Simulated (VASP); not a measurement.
# BaSrMgWO6 (F-43m) in VASP: single point with LDA

Aim: the single point of BaSrMgWO6 with LDA.

Program: VASP 6.6.1. These are calculated values, not measurements. Logs are shortened: lines on timing, memory, paths and dates and some standing lists are left out, and cuts for length are marked.

**1. The cell of the first run**

Symmetry: F-43m, No. 216, cubic system. Conventional cell: a = 8.136 Å, b = 8.136 Å, c = 8.136 Å, α = 90.00°, β = 90.00°, γ = 90.00°. Ba (site symmetry -43m) has 12 O at 2.88 Å and 4 Mg at 3.52 Å and 4 W at 3.52 Å within 3.8 Å. Sr (site symmetry -43m) has 12 O at 2.88 Å and 4 W at 3.52 Å and 4 Mg at 3.52 Å within 3.8 Å. Within 2.8 Å of Mg (site symmetry -43m) lie 6 O at 2.11 Å. Within 2.6 Å of W (site symmetry -43m) lie 6 O at 1.96 Å. Within 2.6 Å of O (site symmetry 2mm) lie 1 W at 1.96 Å and 1 Mg at 2.11 Å.

**2. Single point, LDA**

Input file INCAR:

```
SYSTEM = BaSrMgWO6
PREC = Accurate ; ENCUT = 520
EDIFF = 1E-6 ; ISMEAR = 0
SIGMA = 0.01 ; LREAL = .FALSE.
LASPH = .TRUE. ; NELM = 100
ALGO = Normal ; ISIF = 2
LWAVE = .FALSE. ; LCHARG = .FALSE.
NBANDS = 47 ; LUSENCCL = .FALSE.
```

Input file KPOINTS:

```
Automatic mesh
0
G
  4 4 4
  0 0 0
```

Input file POSCAR:

```
BaSrMgWO6
1.0
    0.0000000000      4.0680120000      4.0680120000
    4.0680120000      0.0000000000      4.0680120000
    4.0680120000      4.0680120000      0.0000000000
Ba Sr Mg W O
1 1 1 1 6
Direct
    0.2500000000      0.2500000000      0.2500000000
    0.7500000000      0.7500000000      0.7500000000
    0.5000000000      0.5000000000      0.5000000000
    0.0000000000      0.0000000000      0.0000000000
    0.2408480000      0.7591520000      0.2408480000
    0.2408480000      0.2408480000      0.7591520000
    0.7591520000      0.2408480000      0.2408480000
    0.7591520000      0.2408480000      0.7591520000
    0.7591520000      0.7591520000      0.2408480000
    0.2408480000      0.7591520000      0.7591520000
```

Potentials or basis: VASP PAW LDA potentials, release 64 (Ba_sv, Sr_sv, Mg, W_sv, O).

Launch:

```sh
> cat potpaw_LDA.64/Ba_sv/POTCAR potpaw_LDA.64/Sr_sv/POTCAR potpaw_LDA.64/Mg/POTCAR potpaw_LDA.64/W_sv/POTCAR potpaw_LDA.64/O/POTCAR > POTCAR
> mpirun -np 1 vasp_std > vasp.out
```

OUTCAR:

```text
SYSTEM = BaSrMgWO6
   PREC = Accurate
   ENCUT = 520
   EDIFF = 1E-6
   ISMEAR = 0
   LREAL = .FALSE.
   LASPH = .TRUE.
   NELM = 100
   ISIF = 2

 ion  position               nearest neighbor table
   1  0.250  0.250  0.250-   7 2.88   8 2.88   9 2.88   5 2.88   9 2.88  10 2.88   6 2.88   8 2.88
                            10 2.88   5 2.88   6 2.88   7 2.88   4 3.52   3 3.52   4 3.52   4 3.52
   2  0.750  0.750  0.750-   8 2.88   9 2.88  10 2.88   5 2.88   7 2.88   9 2.88   6 2.88   7 2.88
                             8 2.88   5 2.88   6 2.88  10 2.88   3 3.52   4 3.52   3 3.52   3 3.52
   3  0.500  0.500  0.500-   5 2.11   6 2.11   7 2.11   8 2.11   9 2.11  10 2.11   1 3.52   2 3.52
                             1 3.52   1 3.52   1 3.52   2 3.52   2 3.52   2 3.52
   4  0.000  0.000  0.000-   5 1.96   6 1.96   7 1.96   8 1.96   9 1.96  10 1.96   1 3.52   2 3.52
                             2 3.52   2 3.52   2 3.52   1 3.52   1 3.52   1 3.52
   5  0.241  0.759  0.241-   4 1.96   3 2.11   1 2.88   2 2.88   2 2.88   1 2.88
   6  0.241  0.241  0.759-   4 1.96   3 2.11   1 2.88   2 2.88   2 2.88   1 2.88
   7  0.759  0.241  0.241-   4 1.96   3 2.11   1 2.88   2 2.88   2 2.88   1 2.88
   8  0.759  0.241  0.759-   4 1.96   3 2.11   2 2.88   2 2.88   1 2.88   1 2.88
   9  0.759  0.759  0.241-   4 1.96   3 2.11   2 2.88   2 2.88   1 2.88   1 2.88
  10  0.241  0.759  0.759-   4 1.96   3 2.11   2 2.88   2 2.88   1 2.88   1 2.88

  LATTYP: Found a face centered cubic cell.
 ALAT       =     8.1360240000

  Lattice vectors:

 A1 = (   0.0000000000,   4.0680120000,   4.0680120000)
 A2 = (   4.0680120000,   0.0000000000,   4.0680120000)
 A3 = (   4.0680120000,   4.0680120000,   0.0000000000)

Analysis of symmetry for initial positions (statically):
=====================================================================
 Subroutine PRICEL returns:
 Original cell was already a primitive cell.

 Routine SETGRP: Setting up the symmetry group for a
 face centered cubic supercell.

 Subroutine GETGRP returns: Found 24 space group operations
 (whereof 24 operations were pure point group operations)
 out of a pool of 48 trial point group operations.

The static configuration has the point symmetry T_d .

Analysis of symmetry for dynamics (positions and initial velocities):
=====================================================================
 Subroutine PRICEL returns:
 Original cell was already a primitive cell.

 Routine SETGRP: Setting up the symmetry group for a
 face centered cubic supercell.

 Subroutine GETGRP returns: Found 24 space group operations
 (whereof 24 operations were pure point group operations)
 out of a pool of 48 trial point group operations.

The dynamic configuration has the point symmetry T_d .

 Subroutine INISYM returns: Found 24 space group operations
 (whereof 24 operations are pure point group operations),
 and found     1 'primitive' translations

----------------------------------------------------------------------------------------

                                     Primitive cell

  volume of cell :     134.6408

  direct lattice vectors                    reciprocal lattice vectors
     0.000000000  4.068012000  4.068012000    -0.122910159  0.122910159  0.122910159
     4.068012000  0.000000000  4.068012000     0.122910159 -0.122910159  0.122910159
     4.068012000  4.068012000  0.000000000     0.122910159  0.122910159 -0.122910159

  length of vectors
     5.753037742  5.753037742  5.753037742     0.212886639  0.212886639  0.212886639

  position of ions in fractional coordinates (direct lattice)
     0.250000000  0.250000000  0.250000000
     0.750000000  0.750000000  0.750000000
     0.500000000  0.500000000  0.500000000
     0.000000000  0.000000000  0.000000000
     0.240848000  0.759152000  0.240848000
     0.240848000  0.240848000  0.759152000
     0.759152000  0.240848000  0.240848000
     0.759152000  0.240848000  0.759152000
     0.759152000  0.759152000  0.240848000
     0.240848000  0.759152000  0.759152000

  ion indices of the primitive-cell ions
   primitive index   ion index
                 1           1
                 2           2
                 3           3
                 4           4
                 5           5
                 6           6
                 7           7
                 8           8
                 9           9
                10          10

----------------------------------------------------------------------------------------

 KPOINTS: Automatic mesh

Automatic generation of k-mesh.
 Grid dimensions read from file:
 generate k-points for:    4    4    4

 Generating k-lattice:

  Cartesian coordinates                     Fractional coordinates (reciprocal lattice)
    -0.030727540  0.030727540  0.030727540     0.250000000  0.000000000  0.000000000
     0.030727540 -0.030727540  0.030727540     0.000000000  0.250000000  0.000000000
     0.030727540  0.030727540 -0.030727540     0.000000000  0.000000000  0.250000000

  Length of vectors
     0.053221660  0.053221660  0.053221660

  Shift w.r.t. Gamma in fractional coordinates (k-lattice)
     0.000000000  0.000000000  0.000000000

 Subroutine IBZKPT returns following result:
 ===========================================

 Found      8 irreducible k-points:

 Following reciprocal coordinates:
            Coordinates               Weight
  0.000000  0.000000  0.000000      1.000000
  0.250000  0.000000  0.000000      8.000000
  0.500000  0.000000  0.000000      4.000000
  0.250000  0.250000  0.000000      6.000000
  0.500000  0.250000  0.000000     24.000000
 -0.250000  0.250000  0.000000     12.000000
  0.500000  0.500000  0.000000      3.000000
 -0.250000  0.500000  0.250000      6.000000
   k-points           NKPTS =      8   k-points in BZ     NKDIM =      8   number of bands    NBANDS=     47
   number of dos      NEDOS =    301   number of ions     NIONS =     10
   total plane-waves  NPLWV = 110592
   dimension x,y,z NGX =    48 NGY =   48 NGZ =   48
   dimension x,y,z NGXF=    96 NGYF=   96 NGZF=   96
   ions per type =               1   1   1   1   6
   NGX,Y,Z   is equivalent  to a cutoff of  13.87, 13.87, 13.87 a.u.
   NGXF,Y,Z  is equivalent  to a cutoff of  27.74, 27.74, 27.74 a.u.
 SYSTEM =  BaSrMgWO6
   PREC   = accura    normal or accurate (medium, high low for compatibility)
   ISTART =      0    job   : 0-new  1-cont  2-samecut
   ICHARG =      2    charge: 1-file 2-atom 10-const
   ISPIN  =      1    spin polarized calculation?
   LNONCOLLINEAR =      F non collinear calculations
   LSORBIT =      F    spin-orbit coupling
   LASPH  =      T    aspherical Exc in radial PAW
   ENCUT  =  520.0 eV  38.22 Ry    6.18 a.u.  10.70 10.70 10.70*2*pi/ulx,y,z
   NELM   =    100;   NELMIN=  2; NELMDL= -5     # of ELM steps
   EDIFF  = 0.1E-05   stopping-criterion for ELM
   LREAL  =      F    real-space projection
   EDIFFG = 0.1E-04   stopping-criterion for IOM
   NSW    =      0    number of steps for IOM
   IBRION =     -1    ionic relax: 0-MD 1-quasi-New 2-CG
   NFREE  =      0    steps in history (QN), initial steepest desc. (CG)
   ISIF   =      2    stress and relaxation
   ISYM   =      2    0-nonsym 1-usesym 2-fastsym
   POTIM  = 0.5000    time-step for ionic-motion
   TEBEG  =    0.0;   TEEND  =   0.0 temperature during run
   PSTRESS=    0.0 pullay stress
   NELECT =      72.0000    total number of electrons
   NUPDOWN=      -1.0000    fix difference up-down
   EMIN   =  10.00;   EMAX   =-10.00  energy-range for DOS
   EFERMI =   0.00;   METHOD = LEGACY
   ISMEAR =     0;   SIGMA  =   0.01  broadening in eV -4-tet -1-fermi 0-gaus
   EFERMI_NEDOS =   21; number of points for ismear=-14 and -15
   IALGO  =     38    algorithm
   IMIX   =      4    mixing-type and parameters
     AMIX     =   0.40;   BMIX     =  1.00
     AMIX_MAG =   1.60;   BMIX_MAG =  1.00
  volume/ion in A,a.u.               =      13.46        90.86
  Fermi-wavevector in a.u.,A,eV,Ry     =   1.328801  2.511071 24.023989  1.765713
  Thomas-Fermi vector in A             =   2.458012
   LORBIT       =      0    0 simple, 1 ext, 2 COOP (PROOUT), +10 PAW based schemes
   GGA     = CA    functional components
   LHFCALC =     F    Hartree Fock is set to
   AEXX    =    0.0000 exact exchange contribution
   IVDW    =     0    specifies the selected vdW correction
   LEPSILON=     F    determine dielectric tensor
   LRPA    =     F    only Hartree local field effects (RPA)
 non-spin polarized calculation
 Gauss-broadening in eV      SIGMA  =   0.01
  energy-cutoff  :      520.00
  volume of cell :      134.64
 maximum number of plane-waves:      3695
 NGX is ok and might be reduce to    48
   NGX = 21   NGY = 21   NGZ = 21

 number of electron      71.9999991 magnetization

 Free energy of the ion-electron system (eV)
  ---------------------------------------------------
  ext. energy  EPLUGINS =         0.00000000
  ---------------------------------------------------
  free energy    TOTEN  =       -82.76806272 eV

  energy without entropy =      -82.76806272  energy(sigma->0) =      -82.76806272

 E-fermi :   2.7120     XC(G=0): -11.2189

 val. band max:        2.6115223352   @ k =   0.0000   0.0000   0.0000
 cond. band min:       5.2268375583   @ k =   0.5000   0.5000   0.0000
 fundamental gap:      2.6153152232
 Fermi energy:         2.7120299343

 k-point     1 :       0.0000    0.0000    0.0000
  band No.  band energies     occupation
      1     -71.5175      2.00000
      2     -35.9521      2.00000
      3     -35.9521      2.00000
      4     -35.9521      2.00000
      5     -30.3371      2.00000
      6     -22.1226      2.00000
[... 39 lines left out ...]
     46      10.5664      0.00000
     47      10.5664      0.00000
[... 348 lines left out ...]
     46      10.6752      0.00000
     47      10.9296      0.00000

------------------------ aborting loop because EDIFF is reached ----------------------------------------

  FORCE on cell =-STRESS in cart. coord.  units (eV):
  Direction    XX          YY          ZZ          XY          YZ          ZX
  --------------------------------------------------------------------------------------
  -------------------------------------------------------------------------------------
  Total      -10.1758546    -10.1758546    -10.1758546      0.0000000      0.0000000      0.0000000
  in kB     -121.0890305   -121.0890305   -121.0890305      0.0000000      0.0000000      0.0000000
  external PRESSURE =    -121.0890305 kB  Pullay stress =       0.0000000 kB

 VOLUME and BASIS-vectors are now :
 -----------------------------------------------------------------------------
  energy-cutoff  :      520.00
  volume of cell :      134.64
      direct lattice vectors                 reciprocal lattice vectors
     0.000000000  4.068012000  4.068012000    -0.122910159  0.122910159  0.122910159
     4.068012000  0.000000000  4.068012000     0.122910159 -0.122910159  0.122910159
     4.068012000  4.068012000  0.000000000     0.122910159  0.122910159 -0.122910159

 POSITION                                       TOTAL-FORCE (eV/Angst)
 -----------------------------------------------------------------------------------
      2.03401      2.03401      2.03401         0.000000      0.000000      0.000000
      6.10202      6.10202      6.10202        -0.000000      0.000000      0.000000
      4.06801      4.06801      4.06801         0.000000      0.000000      0.000000
      0.00000      0.00000      0.00000        -0.000000      0.000000      0.000000
      4.06801      1.95955      4.06801        -0.000000     -0.705522      0.000000
      4.06801      4.06801      1.95955        -0.000000      0.000000     -0.705522
      1.95955      4.06801      4.06801        -0.705522      0.000000      0.000000
      4.06801      6.17648      4.06801        -0.000000      0.705522      0.000000
      4.06801      4.06801      6.17648        -0.000000      0.000000      0.705522
      6.17648      4.06801      4.06801         0.705522      0.000000      0.000000
 -----------------------------------------------------------------------------------
    total drift:                               -0.000000     -0.000000     -0.000000

  FREE ENERGIE OF THE ION-ELECTRON SYSTEM (eV)
  ---------------------------------------------------
  free  energy   TOTEN  =       -82.7680627216 eV

  energy  without entropy=      -82.7680627216  energy(sigma->0) =      -82.76806272
```

Run time: 21 s. Hardware: 1 × NVIDIA H100 80GB with 1 thread of Intel Xeon Platinum 8481C at 2.70GHz (Sapphire Rapids), shared host; peak memory 1.3 GiB.

Results:

```yaml
Free_energy: -82.7681 eV
Pressure: -12.1 GPa
Largest_force: 0.706 eV/Å
Band_gap_on_the_k_mesh: 2.62 eV (least direct gap 2.70 eV)
```

Forces in eV/Å, atoms in the order of the input:
```
Ba   0.000  0.000  0.000
Sr   0.000  0.000  0.000
Mg   0.000  0.000  0.000
W    0.000  0.000  0.000
O    0.000 -0.706  0.000
O    0.000  0.000 -0.706
O   -0.706  0.000  0.000
O    0.000  0.706  0.000
O    0.000  0.000  0.706
O    0.706  0.000  0.000
```

Caveat: the cell stands under tension; spin-orbit coupling is left out, which moves the levels of the heavy elements. A k mesh can miss the band edges.
